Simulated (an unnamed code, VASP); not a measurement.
# Cross-check of Zn2CdPbSe4 between VASP and the unnamed code, part 2 of 2

Wanted: the spread between two codes on one cell, functional and k mesh. The cell is invented: As first built, before any earlier steps moved the atoms (in the runner's words): it takes the ZnCdSe2 structure with some of its atoms replaced by other elements, volume scaled by an estimate. It may not be a known or stable phase. The cell is taken from a series of VASP runs on this material, whose earlier steps may have relaxed, scaled or displaced it; both programs get it as it stands.

VASP 6.6.1 and the unnamed code.

So far: Starting point; the unnamed code: relaxation of cell and atoms, PBE; VASP: relaxation of cell and atoms, PBE.

## 3. VASP: relaxation of cell and atoms, PBE (continued)

Level of this step: PBE; plane waves and PAW (Pb_d, Cd, Se, Zn); invented cell (VASP).

Numbers of over 12 decimals in the logs are rounded to 6 here.

OUTCAR, selected parts (step 3):

```text
ion  position               nearest neighbor table
   1  0.000  0.000  0.000-   3 2.96   6 2.96   3 2.96   6 2.96
   2  0.000  0.000  0.500-   4 2.67   5 2.67   4 2.67   5 2.67
   3  0.000  0.500  0.838-   7 2.52   7 2.52   1 2.96   1 2.96
   4  0.000  0.500  0.373-   8 2.51   8 2.51   2 2.67   2 2.67
   5  0.500  0.000  0.627-   7 2.51   7 2.51   2 2.67   2 2.67
   6  0.500  0.000  0.162-   8 2.52   8 2.52   1 2.96   1 2.96
   7  0.500  0.500  0.733-   5 2.51   5 2.51   3 2.52   3 2.52
   8  0.500  0.500  0.267-   4 2.51   4 2.51   6 2.52   6 2.52

  LATTYP: Found a simple tetragonal cell.
 ALAT       =     4.2551733556
 C/A-ratio  =     2.9819517441

 Subroutine GETGRP returns: Found  8 space group operations
 (whereof  8 operations were pure point group operations)

The static configuration has the point symmetry D_2d.

 Found     12 irreducible k-points:

   k-points           NKPTS =     12   k-points in BZ     NKDIM =     12   number of bands    NBANDS=     44

   dimension x,y,z NGX =    28 NGY =   28 NGZ =   84
   dimension x,y,z NGXF=    56 NGYF=   56 NGZF=  168

   ENCUT  =  400.0 eV  29.40 Ry    5.42 a.u.   6.94  6.94 20.69*2*pi/ulx,y,z

   NELECT =      74.0000    total number of electrons

 k-points in reciprocal lattice and weights: Automatic mesh
   0.00000000  0.00000000  0.00000000       0.020
   0.20000000  0.00000000  0.00000000       0.080
   0.40000000  0.00000000  0.00000000       0.080
   0.20000000  0.20000000  0.00000000       0.080
   0.40000000  0.20000000  0.00000000       0.160
   0.40000000  0.40000000  0.00000000       0.080
   0.00000000  0.00000000  0.50000000       0.020
   0.20000000  0.00000000  0.50000000       0.080
   0.40000000  0.00000000  0.50000000       0.080
   0.20000000  0.20000000  0.50000000       0.080
   0.40000000  0.20000000  0.50000000       0.160
   0.40000000  0.40000000  0.50000000       0.080

 average (electrostatic) potential at core
       1 -95.4380       2 -39.4628       3 -55.8518       4 -55.9994       5 -55.9994
       6 -55.8518       7 -37.2236       8 -37.2236

 E-fermi :   2.2765

 k-point     1 :       0.0000    0.0000    0.0000
  band No.  band energies     occupation
    ...
     33       0.5159      2.00000
     34       0.5442      2.00000
     35       0.7917      2.00000
     36       1.2590      2.00000
     37       1.2590      2.00000
     38       3.4506      0.00000
     39       3.7334      0.00000
     40       4.5171      0.00000
     41       4.8610      0.00000
     42       4.9002      0.00000
    ...

 k-point     2 :       0.2000    0.0000    0.0000
  band No.  band energies     occupation
    ...
     33       0.0688      2.00000
     34       0.5871      2.00000
     35       0.6118      2.00000
     36       1.1653      2.00000
     37       1.6727      1.99999
     38       3.6965      0.00000
     39       4.0411      0.00000
     40       4.1718      0.00000
     41       5.0142      0.00000
     42       5.2023      0.00000
    ...

 k-point     3 :       0.4000    0.0000    0.0000
  band No.  band energies     occupation
    ...
     33       0.2882      2.00000
     34       0.2917      2.00000
     35       0.6663      2.00000
     36       0.8771      2.00000
     37       1.2195      2.00000
     38       3.0284      0.00000
     39       4.3582      0.00000
     40       4.6086      0.00000
     41       5.0453      0.00000
     42       5.3451      0.00000
    ...

  Total        0.0597301      0.0597301      0.0369842      0.0000000      0.0000000      0.0000000
  in kB        0.4165351      0.4165351      0.2579138      0.0000000      0.0000000      0.0000000
  external PRESSURE =       0.3636613 kB  Pullay stress =       0.0000000 kB

  energy-cutoff  :      400.00
  volume of cell :      229.75
      direct lattice vectors                 reciprocal lattice vectors
     4.255173356  0.000000000  0.000000000     0.235008052  0.000000000  0.000000000
     0.000000000  4.255173356  0.000000000     0.000000000  0.235008052  0.000000000
     0.000000000  0.000000000 12.688721609     0.000000000  0.000000000  0.078810146

 POSITION                                       TOTAL-FORCE (eV/Angst)
 -----------------------------------------------------------------------------------
      0.00000      0.00000      0.00000        -0.000000      0.000000      0.000000
      0.00000      0.00000      6.34436        -0.000000      0.000000      0.000000
      0.00000      2.12759     10.63694        -0.000000      0.000000     -0.001296
      0.00000      2.12759      4.72786        -0.000000      0.000000      0.000947
      2.12759      0.00000      7.96086        -0.000000      0.000000     -0.000947
      2.12759      0.00000      2.05179         0.000000      0.000000      0.001296
      2.12759      2.12759      9.29576        -0.000000      0.000000      0.008265
      2.12759      2.12759      3.39296        -0.000000     -0.000000     -0.008265
 -----------------------------------------------------------------------------------
    total drift:                                0.000000      0.000000      0.000000

  FREE ENERGIE OF THE ION-ELECTRON SYSTEM (eV)
  ---------------------------------------------------
  free  energy   TOTEN  =       -24.9712872367 eV

  energy  without entropy=      -24.9712816342  energy(sigma->0) =      -24.97128444

 reached required accuracy - stopping structural energy minimisation

 total charge
# of ion       s       p       d       tot
------------------------------------------
    1        1.485   0.569   9.826  11.880
    2        0.442   0.296   9.548  10.286
    3        1.454   2.364   0.018   3.836
    4        1.444   2.379   0.022   3.845
    5        1.444   2.379   0.022   3.845
    6        1.454   2.364   0.018   3.836
    7        0.518   0.384   9.781  10.682
    8        0.518   0.384   9.781  10.682
--------------------------------------------------
tot          8.758  11.119  39.016  58.893

[... 3 further parts left out ...]
```

CONTCAR:

```
Zn2CdPbSe4
   1.00000000000000
     4.2551733556000002    0.0000000000000000    0.0000000000000000
     0.0000000000000000    4.2551733556000002    0.0000000000000000
     0.0000000000000000    0.0000000000000000   12.6887216089999999
  Pb              Cd              Se              Zn
     1     1     4     2
Direct
     0.0000000000000000    0.0000000000000000    0.0000000000000000
     0.0000000000000000    0.0000000000000000    0.5000000000000000
     0.0000000000000000    0.5000000000000000    0.8382985082999994
     0.0000000000000000    0.5000000000000000    0.3726033264999984
     0.5000000000000000    0.0000000000000000    0.6273966735000016
     0.5000000000000000    0.0000000000000000    0.1617014917000006
     0.5000000000000000    0.5000000000000000    0.7326001105000017
     0.5000000000000000    0.5000000000000000    0.2673998894999983
```

## 4. Differences

Known differences besides the potentials themselves: both relaxations stop at a tolerance, which leaves soft axes loose, and VASP keeps its plane-wave basis; the data sets hold 122 valence electrons in the unnamed code (default PAW (the set named soft_2) files) and 74 in VASP; the cutoff is 420 eV in the unnamed code and 400 eV in VASP; VASP leaves aspherical gradient terms in its spheres out (LASPH is not set), the unnamed code keeps them; the unnamed code adds a Pulay correction to the stress that steers its cell, VASP none. Total energies have different zeros and are not compared.

Compared:

```tsv
quantity	unnamed code	VASP	difference
volume (Å³)	230.22	229.75	+0.21 %
edge a after relaxation, in the typed setting (Å)	4.259	4.255	+0.09 %
edge c after relaxation, in the typed setting (Å)	12.691	12.689	+0.01 %
```

The walks stopped with 0.00 GPa left in the unnamed code and 0.04 GPa in VASP; each walk ends within a tolerance, so the volume difference is uncertain by about these residues over the bulk modulus, most in soft cells.

## 5. What came out

| Property | Result |
| --- | --- |
| difference in volume (relaxation of cell and atoms, PBE) | 0.21 % |

In words: The difference in volume is 0.21 % (relaxation of cell and atoms, PBE), within the 1.2 % picked in this series as the mark of a large difference, as far as the stopping tolerances let one tell. How closely two codes agree says nothing of how well the functional describes the real material.

Run times and hardware (cell relaxation, PBE, Zn2CdPbSe4, 8 atoms, k-mesh 5×5×2), on shared hosts:

| program | cutoff | hardware | wall time |
| --- | --- | --- | --- |
| VASP | 400 eV | 4 MPI ranks of AMD EPYC 7R43 (Zen 3) | not given |
| unnamed code | 420 eV | 4 threads of Arm Neoverse N1 | 39 s |

[Lines on the potential files, build, host, timing and source positions are cut from VASP's logs without a mark.]

[Logs are printed without paths, hosts, clocks, repeated set-up lines and the standing remarks that a program may print on its own settings, such as how far it seeks lower states.]

[Hosts, paths, dates, database ids (printed as entryN), source tags and the programs' standing remarks are cut or masked in the printed files.]
